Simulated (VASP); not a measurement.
# Interstitial B in a supercell of Ta2N, part 2 of 5

Aim: the formation energy and local structure of interstitial B in Ta2N. The start is a computed cell from the Materials Project.

VASP 6.6.1, plane waves and PAW; the level of theory is named at each step.

So far. Step 2 (Relaxing the host crystal): The run ended after 6 ionic steps, 0.004 eV below its first step, once forces and stress met EDIFFG = -0.02.

### 3. The supercell without the defect

Level of this step: PBE; plane waves and PAW (Ta, N) (VASP).

System of this step: Ta2N. It takes space group P-3m1 (No. 164, trigonal). Conventional cell: a = 3.113 Å, b = 3.113 Å, c = 4.832 Å, α = 90.00°, β = 90.00°, γ = 120.00°. Ta has 3 N at 2.18 Å nearest. Nearest to N lie 6 Ta at 2.18 Å. Farther neighbours and most contacts between anions are not listed.

The same cell, mesh and cutoff without the defect give the energy to subtract and, in a gapped host, the band edges to count from, so that most errors cancel.

Input file INCAR:

```
SYSTEM = Ta2N
PREC = Normal
ENCUT = 400
EDIFF = 1E-05
NELM = 120
ISMEAR = 1
SIGMA = 0.2
LREAL = Auto
ALGO = Fast
GGA = PE
NBANDS = 116
LASPH = .TRUE.
LORBIT = 11
LWAVE = .FALSE.
LCHARG = .FALSE.
KPAR = 4
```

Input file POSCAR:

```
Ta2N
1.0
   -4.6697912147      2.6961052148      4.8321677072
    4.6697912147     -2.6961052148      4.8321677072
    4.6697912145      8.0883156444    -14.4965031216
Ta N
24 12
Direct
    0.4606602859      0.2939936192      0.1666666667
    0.9606602859      0.7939936192      0.1666666667
    0.9606602859      0.2939936192      0.3333333333
    0.4606602859      0.7939936192      0.3333333333
    0.4606602859      0.2939936192      0.5000000000
    0.9606602859      0.7939936192      0.5000000000
    0.9606602859      0.2939936192      0.6666666667
    0.4606602859      0.7939936192      0.6666666667
    0.4606602859      0.2939936192      0.8333333333
    0.9606602859      0.7939936192      0.8333333333
    0.9606602859      0.2939936192      0.0000000000
    0.4606602859      0.7939936192      0.0000000000
    0.5393397141      0.7060063808      0.1666666667
    0.0393397141      0.2060063808      0.1666666667
    0.0393397141      0.7060063808      0.3333333333
    0.5393397141      0.2060063808      0.3333333333
    0.5393397141      0.7060063808      0.5000000000
    0.0393397141      0.2060063808      0.5000000000
    0.0393397141      0.7060063808      0.6666666667
    0.5393397141      0.2060063808      0.6666666667
    0.5393397141      0.7060063808      0.8333333333
    0.0393397141      0.2060063808      0.8333333333
    0.0393397141      0.7060063808      0.0000000000
    0.5393397141      0.2060063808      0.0000000000
    0.0000000000      0.0000000000      0.0000000000
    0.5000000000      0.5000000000      0.0000000000
    0.5000000000      0.0000000000      0.1666666667
    0.0000000000      0.5000000000      0.1666666667
    0.0000000000      0.0000000000      0.3333333333
    0.5000000000      0.5000000000      0.3333333333
    0.5000000000      0.0000000000      0.5000000000
    0.0000000000      0.5000000000      0.5000000000
    0.0000000000      0.0000000000      0.6666666667
    0.5000000000      0.5000000000      0.6666666667
    0.5000000000      0.0000000000      0.8333333333
    0.0000000000      0.5000000000      0.8333333333
```

Input file KPOINTS:

```
Automatic mesh
0
Gamma
5 5 5
0 0 0
```

The projector-augmented-wave data sets are Ta and N (PBE family, release 64).

Command:

```
$ mpirun -np 4 vasp_std
```

The log of the run:

```text
[banner, memory and clock lines left out]
running    4 mpi-ranks, on    1 nodes
 distrk:  each k-point on    1 cores,    4 groups
 distr:  one band on    1 cores,    1 groups

 POSCAR found type information on POSCAR TaN
 POSCAR found :  2 types and      36 ions
 LDA part: xc-table for (Slater+PW92), standard interpolation
 POSCAR, INCAR and KPOINTS ok, starting setup
 FFT: planning ... GRIDC
 FFT: planning ... GRID_SOFT
 FFT: planning ... GRID
 WAVECAR not read
 entering main loop
       N       E                     dE             d eps       ncg     rms          rms(c)
DAV:   1     0.562280703643E+03    0.56228E+03   -0.69961E+04  9048   0.112E+03
DAV:   2    -0.369965240177E+03   -0.93225E+03   -0.90090E+03 11784   0.239E+02
DAV:   3    -0.451201916459E+03   -0.81237E+02   -0.78964E+02 11968   0.674E+01
DAV:   4    -0.454014234095E+03   -0.28123E+01   -0.27404E+01 12136   0.120E+01
DAV:   5    -0.454115323064E+03   -0.10109E+00   -0.99774E-01 12336   0.194E+00    0.935E+01
RMM:   6    -0.417451112057E+03    0.36664E+02   -0.17906E+02  9753   0.265E+01    0.454E+01
RMM:   7    -0.414114611497E+03    0.33365E+01   -0.23053E+01  9955   0.122E+01    0.162E+01
RMM:   8    -0.414002583908E+03    0.11203E+00   -0.73375E+00 10799   0.564E+00    0.210E+00
RMM:   9    -0.414114628010E+03   -0.11204E+00   -0.16276E+00 11445   0.254E+00    0.202E+00
RMM:  10    -0.414125341956E+03   -0.10714E-01   -0.34468E-01 12002   0.108E+00    0.454E-01
RMM:  11    -0.414129749362E+03   -0.44074E-02   -0.87118E-02 11115   0.631E-01    0.568E-01
RMM:  12    -0.414127942626E+03    0.18067E-02   -0.33030E-02 12043   0.363E-01    0.201E-01
RMM:  13    -0.414128898402E+03   -0.95578E-03   -0.10410E-02 12778   0.164E-01    0.174E-01
RMM:  14    -0.414128452964E+03    0.44544E-03   -0.38843E-03 11048   0.130E-01    0.482E-02
RMM:  15    -0.414128470886E+03   -0.17921E-04   -0.52936E-04 11894   0.551E-02    0.334E-02
RMM:  16    -0.414128473611E+03   -0.27250E-05   -0.12160E-04 10747   0.193E-02    0.348E-02
RMM:  17    -0.414128488734E+03   -0.15123E-04   -0.22880E-05  7528   0.952E-03    0.434E-02
RMM:  18    -0.414128449625E+03    0.39108E-04   -0.21528E-04 12041   0.265E-02    0.878E-03
RMM:  19    -0.414128452160E+03   -0.25346E-05   -0.20595E-05  6687   0.986E-03
   1 F= -.41412845E+03 E0= -.41412066E+03  d E =-.233746E-01
```

Elapsed: 11 min, on 4 MPI ranks of Intel Xeon Platinum 8259CL at 2.50GHz (Skylake/Cascade Lake), shared host; peak memory 3.9 GiB; 42 min of CPU time.

OUTCAR, selected parts (step 3):

```text
  LATTYP: Found a face centered orthorhombic cell.
 ALAT       =     9.6643354144
 B/A-ratio  =     1.1158988587
 C/A-ratio  =     1.9327935194

 Subroutine GETGRP returns: Found  4 space group operations
 (whereof  4 operations were pure point group operations)

The static configuration has the point symmetry C_2h.

 Found     39 irreducible k-points:

   k-points           NKPTS =     39   k-points in BZ     NKDIM =     39   number of bands    NBANDS=    116

   dimension x,y,z NGX =    36 NGY =   36 NGZ =   84
   dimension x,y,z NGXF=    72 NGYF=   72 NGZF=  168

   ENCUT  =  400.0 eV  29.40 Ry    5.42 a.u.  11.81 11.81 28.12*2*pi/ulx,y,z

   NELECT =     180.0000    total number of electrons

 E-fermi :   7.7510

 k-point     1 :       0.0000    0.0000    0.0000
  band No.  band energies     occupation
    ...
     87       7.4925      2.06962
     88       7.5424      2.05809
     89       7.5425      2.05801
     90       7.5571      2.04330
     91       7.5573      2.04305
     92       7.9775     -0.06796
     93       7.9775     -0.06796
     94       7.9954     -0.07091
     95       7.9959     -0.07092
     96       8.0784     -0.04274
    ...

 k-point     2 :       0.2000    0.0000   -0.0000
  band No.  band energies     occupation
    ...
     87       7.3138      2.00837
     88       7.3952      2.03050
     89       7.3990      2.03202
     90       7.6005      1.95386
     91       7.6392      1.80155
     92       7.8610      0.20754
     93       7.8901      0.08360
     94       8.2030     -0.00632
     95       8.2419     -0.00283
     96       8.2633     -0.00175
    ...

  Total       -8.1170576     -8.2335028     -0.9439179     -0.1008445     -0.3464243      0.6000247
  in kB      -26.7203981    -27.1037219     -3.1072667     -0.3319682     -1.1403880      1.9752107
  external PRESSURE =     -18.9771289 kB  Pullay stress =       0.0000000 kB

  energy-cutoff  :      400.00
  volume of cell :      486.71
      direct lattice vectors                 reciprocal lattice vectors
    -4.669791215  2.696105215  4.832167707     0.000000000  0.185452703  0.103473230
     4.669791215 -2.696105215  4.832167707     0.160606752  0.092726352  0.103473230
     4.669791215  8.088315644-14.496503122     0.053535584  0.092726352  0.000000000

 POSITION                                       TOTAL-FORCE (eV/Angst)
 -----------------------------------------------------------------------------------
     -0.00000      1.79740      1.23053        -0.004274      0.002468      0.038636
     -0.00000      1.79740      6.06270        -0.004274      0.002468      0.038636
     -1.55660      4.49351      1.23053        -0.004274      0.002468      0.038636
      3.11319      1.79740      1.23053        -0.004274      0.002468      0.038636
      1.55660      4.49351     -3.60164        -0.004274      0.002468      0.038636
      1.55660      4.49351      1.23053        -0.004274      0.002468      0.038636
     -0.00000      7.18961     -3.60164        -0.004274      0.002468      0.038636
      4.66979      4.49351     -3.60164        -0.004274      0.002468      0.038636
      3.11319      7.18961     -8.43381        -0.004274      0.002468      0.038636
      3.11319      7.18961     -3.60164        -0.004274      0.002468      0.038636
     -3.11319      1.79740      6.06270        -0.004274      0.002468      0.038636
      1.55660     -0.89870      6.06270        -0.004274      0.002468      0.038636
      1.55660      0.89870      3.60164         0.004274     -0.002468     -0.038636
      1.55660      0.89870     -1.23053         0.004274     -0.002468     -0.038636
      4.66979      0.89870     -1.23053         0.004274     -0.002468     -0.038636
     -0.00000      3.59481     -1.23053         0.004274     -0.002468     -0.038636
      3.11319      3.59481     -1.23053         0.004274     -0.002468     -0.038636
      3.11319      3.59481     -6.06270         0.004274     -0.002468     -0.038636
      6.22639      3.59481     -6.06270         0.004274     -0.002468     -0.038636
      1.55660      6.29091     -6.06270         0.004274     -0.002468     -0.038636
      4.66979      6.29091     -6.06270         0.004274     -0.002468     -0.038636
      4.66979      6.29091    -10.89487         0.004274     -0.002468     -0.038636
      3.11319     -1.79740      3.60164         0.004274     -0.002468     -0.038636
     -1.55660      0.89870      3.60164         0.004274     -0.002468     -0.038636
      0.00000      0.00000      0.00000        -0.000000     -0.000000      0.000000
      0.00000      0.00000      4.83217        -0.000000     -0.000000      0.000000
     -1.55660      2.69611     -0.00000        -0.000000     -0.000000      0.000000
      3.11319      0.00000     -0.00000        -0.000000     -0.000000      0.000000
      1.55660      2.69611     -4.83217        -0.000000     -0.000000      0.000000
      1.55660      2.69611      0.00000        -0.000000     -0.000000      0.000000
     -0.00000      5.39221     -4.83217        -0.000000     -0.000000      0.000000
      4.66979      2.69611     -4.83217        -0.000000     -0.000000      0.000000
      3.11319      5.39221     -9.66434        -0.000000     -0.000000      0.000000
      3.11319      5.39221     -4.83217        -0.000000     -0.000000      0.000000
      1.55660      8.08832     -9.66434        -0.000000     -0.000000      0.000000
      6.22639      5.39221     -9.66434        -0.000000     -0.000000      0.000000
 -----------------------------------------------------------------------------------
    total drift:                                0.000000      0.000000     -0.000000

  FREE ENERGIE OF THE ION-ELECTRON SYSTEM (eV)
  ---------------------------------------------------
  free  energy   TOTEN  =      -414.1284521599 eV

  energy  without entropy=     -414.1050775703  energy(sigma->0) =     -414.12066063

 total charge
# of ion       s       p       d       tot
------------------------------------------
    1        0.609   0.861   3.407   4.877
    2        0.609   0.861   3.407   4.877
    3        0.609   0.861   3.407   4.877
    4        0.609   0.861   3.407   4.877
    5        0.609   0.861   3.407   4.877
    6        0.609   0.861   3.407   4.877
    7        0.609   0.861   3.407   4.877
    8        0.609   0.861   3.407   4.877
    9        0.609   0.861   3.407   4.877
   10        0.609   0.861   3.407   4.877
   11        0.609   0.861   3.407   4.877
   12        0.609   0.861   3.407   4.877
   13        0.609   0.861   3.407   4.877
   14        0.609   0.861   3.407   4.877
   15        0.609   0.861   3.407   4.877
   16        0.609   0.861   3.407   4.877
   17        0.609   0.861   3.407   4.877
   18        0.609   0.861   3.407   4.877
   19        0.609   0.861   3.407   4.877
   20        0.609   0.861   3.407   4.877
   21        0.609   0.861   3.407   4.877
   22        0.609   0.861   3.407   4.877
   23        0.609   0.861   3.407   4.877
   24        0.609   0.861   3.407   4.877
   25        1.259   2.454   0.000   3.712
   26        1.259   2.454   0.000   3.712
   27        1.259   2.454   0.000   3.712
   28        1.259   2.454   0.000   3.712
   29        1.259   2.454   0.000   3.712
   30        1.259   2.454   0.000   3.712
   31        1.259   2.454   0.000   3.712
   32        1.259   2.454   0.000   3.712
   33        1.259   2.454   0.000   3.712
   34        1.259   2.454   0.000   3.712
   35        1.259   2.454   0.000   3.712
   36        1.259   2.454   0.000   3.712
--------------------------------------------------
tot         29.726  50.103  81.765 161.595

[... 7 further parts left out ...]
```

Numbers from this step:

```yaml
electronic_cycles: 19
electrons: 180
free_energy_toten: -414.1285 eV
energy_at_zero_smearing: -414.1207 eV
fermi_energy: 7.751 eV
```

At this cutoff and mesh the cell shows a pressure of -1.9 GPa, where the relaxation had removed it: an error of the smaller basis, which host and defect cells share.

The host is treated as a metal, as its relaxation found a gap under 0.3 eV or none, and only the neutral defect is run.

(Part 2 of 5 ends here.)

[Lines on the potential files, build, host, timing and source positions are cut from VASP's logs without a mark.]

[Logs are printed without paths, hosts, clocks, repeated set-up lines and the standing remarks that a program may print on its own settings, such as how far it seeks lower states.]

[Hosts, paths, dates, database ids (printed as entryN), source tags and the programs' standing remarks are cut or masked in the printed files.]

[Runs that stopped without an error message from VASP are left out.]

[In band tables of VASP the shares of atoms and orbitals are scaled to a sum of 1 inside the atoms' spheres.]
